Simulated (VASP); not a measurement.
# A VASP study of VO2 (LDA + U): structure first, properties next, part 2 of 8

What structure and properties does LDA + U give VO2, and how near are they to the measured ones? The start is a cell from a database of measured crystal structures.

VASP 6.6.1; LDA, DFT+U (V d 4 eV), spin-polarised from a ferromagnetic start; plane waves and PAW (V_sv, O).

So far: The starting structure; Relaxing cell and atoms (LDA + U).

## 2. Relaxing cell and atoms (LDA + U) (continued)

Parts of OUTCAR (step 2):

```text
ion  position               nearest neighbor table
   1  0.239  0.020  0.212-   9 1.76   5 1.85   7 1.89  10 2.01   8 2.02  12 2.09   3 2.61
   2  0.761  0.520  0.288-  10 1.76   6 1.85   8 1.89   9 2.01   7 2.02  11 2.09   4 2.61
   3  0.761  0.980  0.788-  11 1.76   7 1.85   5 1.89  12 2.01   6 2.02  10 2.09   1 2.61
   4  0.239  0.480  0.712-  12 1.76   8 1.85   6 1.89  11 2.01   5 2.02   9 2.09   2 2.61
   5  0.104  0.788  0.899-   1 1.85   3 1.89   4 2.02
   6  0.896  0.288  0.601-   2 1.85   4 1.89   3 2.02
   7  0.896  0.212  0.101-   3 1.85   1 1.89   2 2.02
   8  0.104  0.712  0.399-   4 1.85   2 1.89   1 2.02
   9  0.406  0.293  0.104-   1 1.76   2 2.01   4 2.09
  10  0.594  0.793  0.396-   2 1.76   1 2.01   3 2.09
  11  0.594  0.707  0.896-   3 1.76   4 2.01   2 2.09
  12  0.406  0.207  0.604-   4 1.76   3 2.01   1 2.09

  LATTYP: Found a simple monoclinic cell.
 ALAT       =     5.3560223591
 B/A-ratio  =     0.8449165624
 C/A-ratio  =     1.0049188818
 COS(beta)  =    -0.4261074372

 Subroutine GETGRP returns: Found  4 space group operations
 (whereof  2 operations were pure point group operations)

The static configuration has the point symmetry S_2 .
 The point group associated with its full space group is C_2h.

 Found     30 irreducible k-points:

   k-points           NKPTS =     30   k-points in BZ     NKDIM =     30   number of bands    NBANDS=     68

   dimension x,y,z NGX =    40 NGY =   36 NGZ =   40
   dimension x,y,z NGXF=    80 NGYF=   72 NGZF=   80

   ENCUT  =  520.0 eV  38.22 Ry    6.18 a.u.   9.96  8.41 10.01*2*pi/ulx,y,z

   NELECT =     100.0000    total number of electrons

 k-points in reciprocal lattice and weights: Automatic mesh
   0.00000000  0.00000000  0.00000000       0.016
   0.25000000  0.00000000 -0.00000000       0.031
   0.50000000  0.00000000 -0.00000000       0.016
   0.00000000  0.25000000  0.00000000       0.031
   0.25000000  0.25000000 -0.00000000       0.062
   0.50000000  0.25000000 -0.00000000       0.031
   0.00000000  0.50000000  0.00000000       0.016
   0.25000000  0.50000000 -0.00000000       0.031
   0.50000000  0.50000000 -0.00000000       0.016
[...]
0.25000000  0.50000000  0.50000000       0.031
   0.50000000  0.50000000  0.50000000       0.016

atom =   1  type =  1  l = 2

 onsite density matrix

spin component  1

  0.4526 -0.1437  0.1530  0.1446  0.0328
 -0.1437  0.3161 -0.0226 -0.1323 -0.0636
  0.1530 -0.0226  0.3994  0.2500  0.0647
  0.1446 -0.1323  0.2500  0.5458  0.1282
  0.0328 -0.0636  0.0647  0.1282  0.2153

spin component  2

  0.2274 -0.0201 -0.0230 -0.0959 -0.0436
 -0.0201  0.2081  0.0888  0.0199 -0.0153
 -0.0230  0.0888  0.1731 -0.0169 -0.0219
 -0.0959  0.0199 -0.0169  0.1483  0.0150
 -0.0436 -0.0153 -0.0219  0.0150  0.1429

 occupancies and eigenvectors

  o =  0.0632  v =  0.0000  0.0000  0.0000  0.0000  0.0000 -0.4662  0.2950 -0.4772 -0.6520 -0.2070      0.0000  0.0000  0.0000  0.0000  0.0000  0.0000  0.0000  0.0000  0.0000  0.0000
  o =  0.1150  v =  0.0000  0.0000  0.0000  0.0000  0.0000 -0.3773 -0.5971  0.5542 -0.3052 -0.3177      0.0000  0.0000  0.0000  0.0000  0.0000  0.0000  0.0000  0.0000  0.0000  0.0000
  o =  0.1287  v =  0.0000  0.0000  0.0000  0.0000  0.0000 -0.0008  0.0026  0.2460 -0.4508  0.8581      0.0000  0.0000  0.0000  0.0000  0.0000  0.0000  0.0000  0.0000  0.0000  0.0000
  o =  0.1450  v =  0.3774  0.5975 -0.5536  0.3045  0.3183  0.0000  0.0000  0.0000  0.0000  0.0000      0.0000  0.0000  0.0000  0.0000  0.0000  0.0000  0.0000  0.0000  0.0000  0.0000
  o =  0.1662  v = -0.0012  0.0021  0.2465 -0.4510  0.8578  0.0000  0.0000  0.0000  0.0000  0.0000      0.0000  0.0000  0.0000  0.0000  0.0000  0.0000  0.0000  0.0000  0.0000  0.0000
  o =  0.2755  v =  0.0000  0.0000  0.0000  0.0000  0.0000  0.3770  0.5992  0.5532 -0.3020 -0.3187      0.0000  0.0000  0.0000  0.0000  0.0000  0.0000  0.0000  0.0000  0.0000  0.0000
  o =  0.3053  v =  0.3776  0.5983  0.5532 -0.3027 -0.3191  0.0000  0.0000  0.0000  0.0000  0.0000      0.0000  0.0000  0.0000  0.0000  0.0000  0.0000  0.0000  0.0000  0.0000  0.0000
  o =  0.3175  v =  0.0000  0.0000  0.0000  0.0000  0.0000 -0.7059  0.4443  0.3141  0.4329  0.1354      0.0000  0.0000  0.0000  0.0000  0.0000  0.0000  0.0000  0.0000  0.0000  0.0000
  o =  0.3848  v =  0.7116 -0.4488 -0.3084 -0.4238 -0.1321  0.0000  0.0000  0.0000  0.0000  0.0000      0.0000  0.0000  0.0000  0.0000  0.0000  0.0000  0.0000  0.0000  0.0000  0.0000
  o =  0.9279  v = -0.4568  0.2890 -0.4812 -0.6577 -0.2088  0.0000  0.0000  0.0000  0.0000  0.0000      0.0000  0.0000  0.0000  0.0000  0.0000  0.0000  0.0000  0.0000  0.0000  0.0000

atom =   2  type =  1  l = 2

 onsite density matrix

spin component  1

  0.4526 -0.1437 -0.1530 -0.1446 -0.0328
 -0.1437  0.3161  0.0226  0.1323  0.0636
 -0.1530  0.0226  0.3994  0.2500  0.0647
 -0.1446  0.1323  0.2500  0.5458  0.1282
 -0.0328  0.0636  0.0647  0.1282  0.2153

spin component  2

  0.2274 -0.0201  0.0230  0.0959  0.0436
 -0.0201  0.2081 -0.0888 -0.0199  0.0153
  0.0230 -0.0888  0.1731 -0.0169 -0.0219
  0.0959 -0.0199 -0.0169  0.1483  0.0150
  0.0436  0.0153 -0.0219  0.0150  0.1429

 occupancies and eigenvectors

  o =  0.0632  v =  0.0000  0.0000  0.0000  0.0000  0.0000 -0.4662  0.2950  0.4772  0.6520  0.2070      0.0000  0.0000  0.0000  0.0000  0.0000  0.0000  0.0000  0.0000  0.0000  0.0000
  o =  0.1150  v =  0.0000  0.0000  0.0000  0.0000  0.0000 -0.3773 -0.5971 -0.5542  0.3052  0.3177      0.0000  0.0000  0.0000  0.0000  0.0000  0.0000  0.0000  0.0000  0.0000  0.0000
  o =  0.1287  v =  0.0000  0.0000  0.0000  0.0000  0.0000  0.0008 -0.0026  0.2460 -0.4508  0.8581      0.0000  0.0000  0.0000  0.0000  0.0000  0.0000  0.0000  0.0000  0.0000  0.0000
  o =  0.1450  v =  0.3774  0.5975  0.5536 -0.3045 -0.3183  0.0000  0.0000  0.0000  0.0000  0.0000      0.0000  0.0000  0.0000  0.0000  0.0000  0.0000  0.0000  0.0000  0.0000  0.0000
  o =  0.1662  v =  0.0012 -0.0021  0.2465 -0.4510  0.8578  0.0000  0.0000  0.0000  0.0000  0.0000      0.0000  0.0000  0.0000  0.0000  0.0000  0.0000  0.0000  0.0000  0.0000  0.0000
  o =  0.2755  v =  0.0000  0.0000  0.0000  0.0000  0.0000  0.3770  0.5992 -0.5532  0.3020  0.3187      0.0000  0.0000  0.0000  0.0000  0.0000  0.0000  0.0000  0.0000  0.0000  0.0000
  o =  0.3053  v =  0.3776  0.5983 -0.5532  0.3027  0.3191  0.0000  0.0000  0.0000  0.0000  0.0000      0.0000  0.0000  0.0000  0.0000  0.0000  0.0000  0.0000  0.0000  0.0000  0.0000
  o =  0.3175  v =  0.0000  0.0000  0.0000  0.0000  0.0000 -0.7059  0.4443 -0.3141 -0.4329 -0.1354      0.0000  0.0000  0.0000  0.0000  0.0000  0.0000  0.0000  0.0000  0.0000  0.0000
  o =  0.3848  v =  0.7116 -0.4488  0.3084  0.4238  0.1321  0.0000  0.0000  0.0000  0.0000  0.0000      0.0000  0.0000  0.0000  0.0000  0.0000  0.0000  0.0000  0.0000  0.0000  0.0000
  o =  0.9279  v = -0.4568  0.2890  0.4812  0.6577  0.2088  0.0000  0.0000  0.0000  0.0000  0.0000      0.0000  0.0000  0.0000  0.0000  0.0000  0.0000  0.0000  0.0000  0.0000  0.0000

atom =   3  type =  1  l = 2

 onsite density matrix

spin component  1

spin component  2

 occupancies and eigenvectors

atom =   4  type =  1  l = 2

 onsite density matrix

spin component  1

spin component  2

 occupancies and eigenvectors

 average (electrostatic) potential at core
       1 -76.4742       2 -76.4742       3 -76.4742       4 -76.4742       5 -70.1799
       6 -70.1799       7 -70.1799       8 -70.1799       9 -70.1806      10 -70.1806
      11 -70.1806      12 -70.1806

 E-fermi :   5.5196

 spin component 1
 k-point     1 :       0.0000    0.0000    0.0000
  band No.  band energies     occupation
    ...
     48       4.4941      1.00000
     49       4.4942      1.00000
     50       4.5705      1.00000
     51       4.5712      1.00000
     52       5.1395      1.00000
     53       6.2266      0.00000
     54       6.2269      0.00000
     55       6.5329      0.00000
     56       6.6344      0.00000
     57       6.6356      0.00000
    ...

 k-point     2 :       0.2500    0.0000   -0.0000
  band No.  band energies     occupation
    ...
     48       4.6413      1.00000
     49       4.7124      1.00000
     50       4.7899      1.00000
     51       4.8491      1.00000
     52       4.9031      1.00000
     53       6.3703      0.00000
     54       6.5393      0.00000
     55       6.7811      0.00000
     56       6.9200      0.00000
     57       7.0668      0.00000
    ...

 k-point     3 :       0.5000    0.0000   -0.0000
  band No.  band energies     occupation
    ...
     48       4.4078      1.00000
     49       4.8561      1.00000
     50       4.8569      1.00000
     51       5.1027      1.00000
     52       5.1068      1.00000
     53       6.5144      0.00000
     54       6.5166      0.00000
     55       7.1713      0.00000
     56       7.1726      0.00000
     57       7.7096      0.00000
    ...

 k-point     4 :       0.0000    0.2500    0.0000
  band No.  band energies     occupation
    ...
     48       4.3590      1.00000
     49       4.5038      1.00000
     50       4.5039      1.00000
     51       4.7202      1.00000
     52       4.8622      1.00000
     53       6.5383      0.00000
     54       6.5384      0.00000
     55       6.9268      0.00000
     56       6.9949      0.00000
     57       7.0765      0.00000
    ...

 k-point     5 :       0.2500    0.2500   -0.0000
  band No.  band energies     occupation
    ...
     48       4.5678      1.00000
     49       4.5918      1.00000
     50       4.6805      1.00000
     51       4.7862      1.00000
     52       4.9899      1.00000
     53       6.4804      0.00000
     54       6.6535      0.00000
     55       7.0567      0.00000
     56       7.1885      0.00000
     57       7.3564      0.00000
    ...

 k-point     6 :       0.5000    0.2500   -0.0000
  band No.  band energies     occupation
    ...
     48       4.3496      1.00000
     49       4.5873      1.00000
     50       4.5878      1.00000
     51       5.1630      1.00000
     52       5.1636      1.00000
     53       6.5006      0.00000
     54       6.5014      0.00000
     55       7.3119      0.00000
     56       7.3121      0.00000
     57       7.7206      0.00000
    ...

  Total        0.0082237     -0.0235029      0.0148170      0.0000000      0.0000000      0.0139854
  in kB        0.1123717     -0.3211527      0.2024661      0.0000000      0.0000000      0.1911025
  external PRESSURE =      -0.0021050 kB  Pullay stress =       0.0000000 kB

  energy-cutoff  :      520.00
  volume of cell :      117.25
      direct lattice vectors                 reciprocal lattice vectors
     5.342490893  0.000000000  0.148021749     0.184916468  0.000000000  0.081646484
     0.000000000  4.435019539  0.000000000     0.000000000  0.225478150  0.000000000
    -2.158548425  0.000000000  4.888773297    -0.005598881  0.000000000  0.202078207

 POSITION                                       TOTAL-FORCE (eV/Angst)
 -----------------------------------------------------------------------------------
      0.79628      4.43449      1.25921        -0.005373      0.002182     -0.001579
      3.46694      2.21698      1.33320         0.005373      0.002182      0.001579
      2.38766      0.00053      3.77759         0.005373     -0.002182      0.001579
     -0.28299      2.21804      3.70359        -0.005373     -0.002182     -0.001579
     -1.40993      3.54723      4.41463         0.004901     -0.000551      0.004930
      3.51460      1.32972      3.06655        -0.004901     -0.000551     -0.004930
      4.59388      0.88779      0.62217        -0.004901      0.000551     -0.004930
     -0.33066      3.10530      1.97024         0.004901      0.000551      0.004930
      1.92279      1.32888      0.54686        -0.002764      0.002920     -0.000668
      2.34042      3.54639      2.04554         0.002764      0.002920      0.000668
      1.26115      3.10614      4.48993         0.002764     -0.002920      0.000668
      0.84352      0.88863      2.99125        -0.002764     -0.002920     -0.000668
 -----------------------------------------------------------------------------------
    total drift:                                0.000000      0.000000     -0.000000

  FREE ENERGIE OF THE ION-ELECTRON SYSTEM (eV)
  ---------------------------------------------------
  free  energy   TOTEN  =      -100.7751867554 eV

  energy  without entropy=     -100.7751867554  energy(sigma->0) =     -100.77518676

 reached required accuracy - stopping structural energy minimisation

 total charge
# of ion       s       p       d       tot
------------------------------------------
    1        2.303   6.361   2.795  11.459
    2        2.303   6.361   2.795  11.459
    3        2.303   6.361   2.795  11.459
    4        2.303   6.361   2.795  11.459
    5        1.559   3.494   0.000   5.053
    6        1.559   3.494   0.000   5.053
    7        1.559   3.494   0.000   5.053
    8        1.559   3.494   0.000   5.053
    9        1.559   3.494   0.000   5.053
   10        1.559   3.494   0.000   5.053
   11        1.559   3.494   0.000   5.053
   12        1.559   3.494   0.000   5.053
--------------------------------------------------
tot         21.681  53.396  11.181  86.258

 magnetization (x)
# of ion       s       p       d       tot
------------------------------------------
    1        0.013   0.011   1.027   1.051
    2        0.013   0.011   1.027   1.051
    3        0.013   0.011   1.027   1.051
    4        0.013   0.011   1.027   1.051
    5       -0.002  -0.039   0.000  -0.041
    6       -0.002  -0.039   0.000  -0.041
    7       -0.002  -0.039   0.000  -0.041
    8       -0.002  -0.039   0.000  -0.041
    9       -0.002  -0.038   0.000  -0.041
   10       -0.002  -0.038   0.000  -0.041
   11       -0.002  -0.038   0.000  -0.041
   12       -0.002  -0.038   0.000  -0.041
--------------------------------------------------
tot          0.035  -0.262   4.107   3.880

[... 6 further parts left out ...]
```

The magnetic state follows from one typed start and may not be the lowest. The gap is read on the k-mesh alone, so it is an upper bound where the band edges lie off the mesh. The run keeps the 4 symmetry operations of its start, so it cannot find a distortion of lower symmetry.

Step by step (22 of 28):

```tsv
step	energy less that of the first step (eV)	largest force (eV/Å)	pressure (GPa)	volume (Å³)
1	0.0000	2.3732	1.48	118.02
2	-1.0674	0.9539	-3.69	119.56
4	-1.0846	0.8215	-3.27	119.34
5	-1.3742	1.2285	2.79	116.45
6	-1.3800	1.3651	3.96	115.94
7	-1.5335	0.4699	0.07	117.17
9	-1.5591	0.1053	-0.61	117.48
10	-1.5607	0.1339	-1.12	117.70
11	-1.5672	0.0599	0.33	117.08
13	-1.5688	0.0415	0.04	117.23
14	-1.5690	0.0392	-0.16	117.32
15	-1.5693	0.0280	0.05	117.24
16	-1.5693	0.0280	0.04	117.24
18	-1.5697	0.0161	0.05	117.23
19	-1.5698	0.0128	-0.08	117.28
20	-1.5698	0.0149	-0.14	117.30
22	-1.5700	0.0119	0.15	117.18
23	-1.5701	0.0104	0.10	117.20
24	-1.5703	0.0184	0.00	117.24
25	-1.5703	0.0229	-0.03	117.26
27	-1.5704	0.0147	0.00	117.25
28	-1.5704	0.0070	0.00	117.25
```

```tsv
cell as run	before	after	change
a (Å)	5.356	5.345	-0.2 %
b (Å)	4.525	4.435	-2.0 %
c (Å)	5.382	5.344	-0.7 %
β (°)	115.22	112.24	-2.6 %
volume (Å³/atom)	9.84	9.77	-0.7 %
```

The atoms that moved most (Å, as changes of fractional coordinates times the final cell):

```tsv
atom	dx	dy	dz	length
V3	0.021	0.090	-0.185	0.207
V4	-0.021	0.090	0.185	0.207
V2	0.021	-0.090	-0.185	0.207
V1	-0.021	-0.090	0.185	0.207
O8	-0.027	-0.053	0.005	0.060
O5	-0.027	0.053	0.005	0.060
O7	0.027	-0.053	-0.005	0.060
O6	0.027	0.053	-0.005	0.060
```

Final coordinates:

```xyz
12
Lattice="5.3425 0.0000 0.1480 0.0000 4.4350 0.0000 -2.1585 0.0000 4.8888" Properties=species:S:1:pos:R:3 pbc="T T T"
V     0.7963   -0.0005    1.2592
V     3.4669    2.2170    1.3332
V     2.3877    4.4356    3.7776
V    -0.2830    2.2180    3.7036
O    -1.4099    3.5472    4.4146
O     3.5146    1.3297    3.0666
O     4.5939    0.8878    0.6222
O    -0.3307    3.1053    1.9702
O     1.9228    1.3289    0.5469
O     2.3404    3.5464    2.0455
O     1.2611    3.1061    4.4899
O     0.8435    0.8886    2.9913
```

A gap read on the k-mesh alone can miss the band edges.

This step gave:

- electrons: 100
- bands: 68
- irreducible k-points: 30
- symmetry operations: 4
- free energy (TOTEN): -100.7752 eV
- Fermi energy: 5.520 eV
- pressure: -2.10e-4 GPa
- moment of the cell, from the last line of the log: 4 μB
- metallic: no
- valence top at k: 0.5, 0.25, 0
- conduction bottom at k: 0, 0, 0
- least direct gap at k: 0, 0, 0
- SCF cycles over all ionic steps: 315
- gap on the k-mesh: 1.063 eV
- least direct gap on the k-mesh: 1.087 eV

Spin moment in the PAW sphere by atom:

```tsv
atom	spin moment in the PAW sphere (μB)
V1	1.05
V2	1.05
V3	1.05
V4	1.05
O5	-0.04
O6	-0.04
O7	-0.04
O8	-0.04
O9	-0.04
O10	-0.04
O11	-0.04
O12	-0.04
```

It ends with a largest force of 0.007 eV/Å and a pressure of 0.00 GPa. The volume lies -0.7 % from that of the database's start, which holds the thermal and zero-point expansion of its experiment.

Measured cost of this study's runs, whether or not they are used above (VASP, LDA+U, spin-polarised, VO2, 12 atoms, cutoff 520 eV), all on 8 MPI ranks of Intel Xeon 6975P-C (Granite Rapids), shared host:

| run | k-mesh | runs | wall time |
| --- | --- | --- | --- |
| cell relaxation | 4×4×4 | 1 | 12 min |
| SCF | 4×5×4 | 2 | 43 to 47 s each |
| SCF and bands | 4×5×4 | 1 | 3.1 min |
| SCF and DOS | 6×7×6 | 1 | 2.5 min |
| finite displacements | 4×5×4 | 1 | 18 min |
| SCF and optical response | 6×6×6 | 1 | 3.3 min |

(Part 2 of 8 ends here.)

[Lines on the potential files, build, host, timing and source positions are cut from VASP's logs without a mark.]

[Logs are printed without paths, hosts, clocks, repeated set-up lines and the standing remarks that a program may print on its own settings, such as how far it seeks lower states.]

[Hosts, paths, dates, database ids (printed as entryN), source tags and the programs' standing remarks are cut or masked in the printed files.]

[A measured line is paired with the nearest computed mode of its activity, which favours agreement.]

[In band tables of VASP the shares of atoms and orbitals are scaled to a sum of 1 inside the atoms' spheres.]
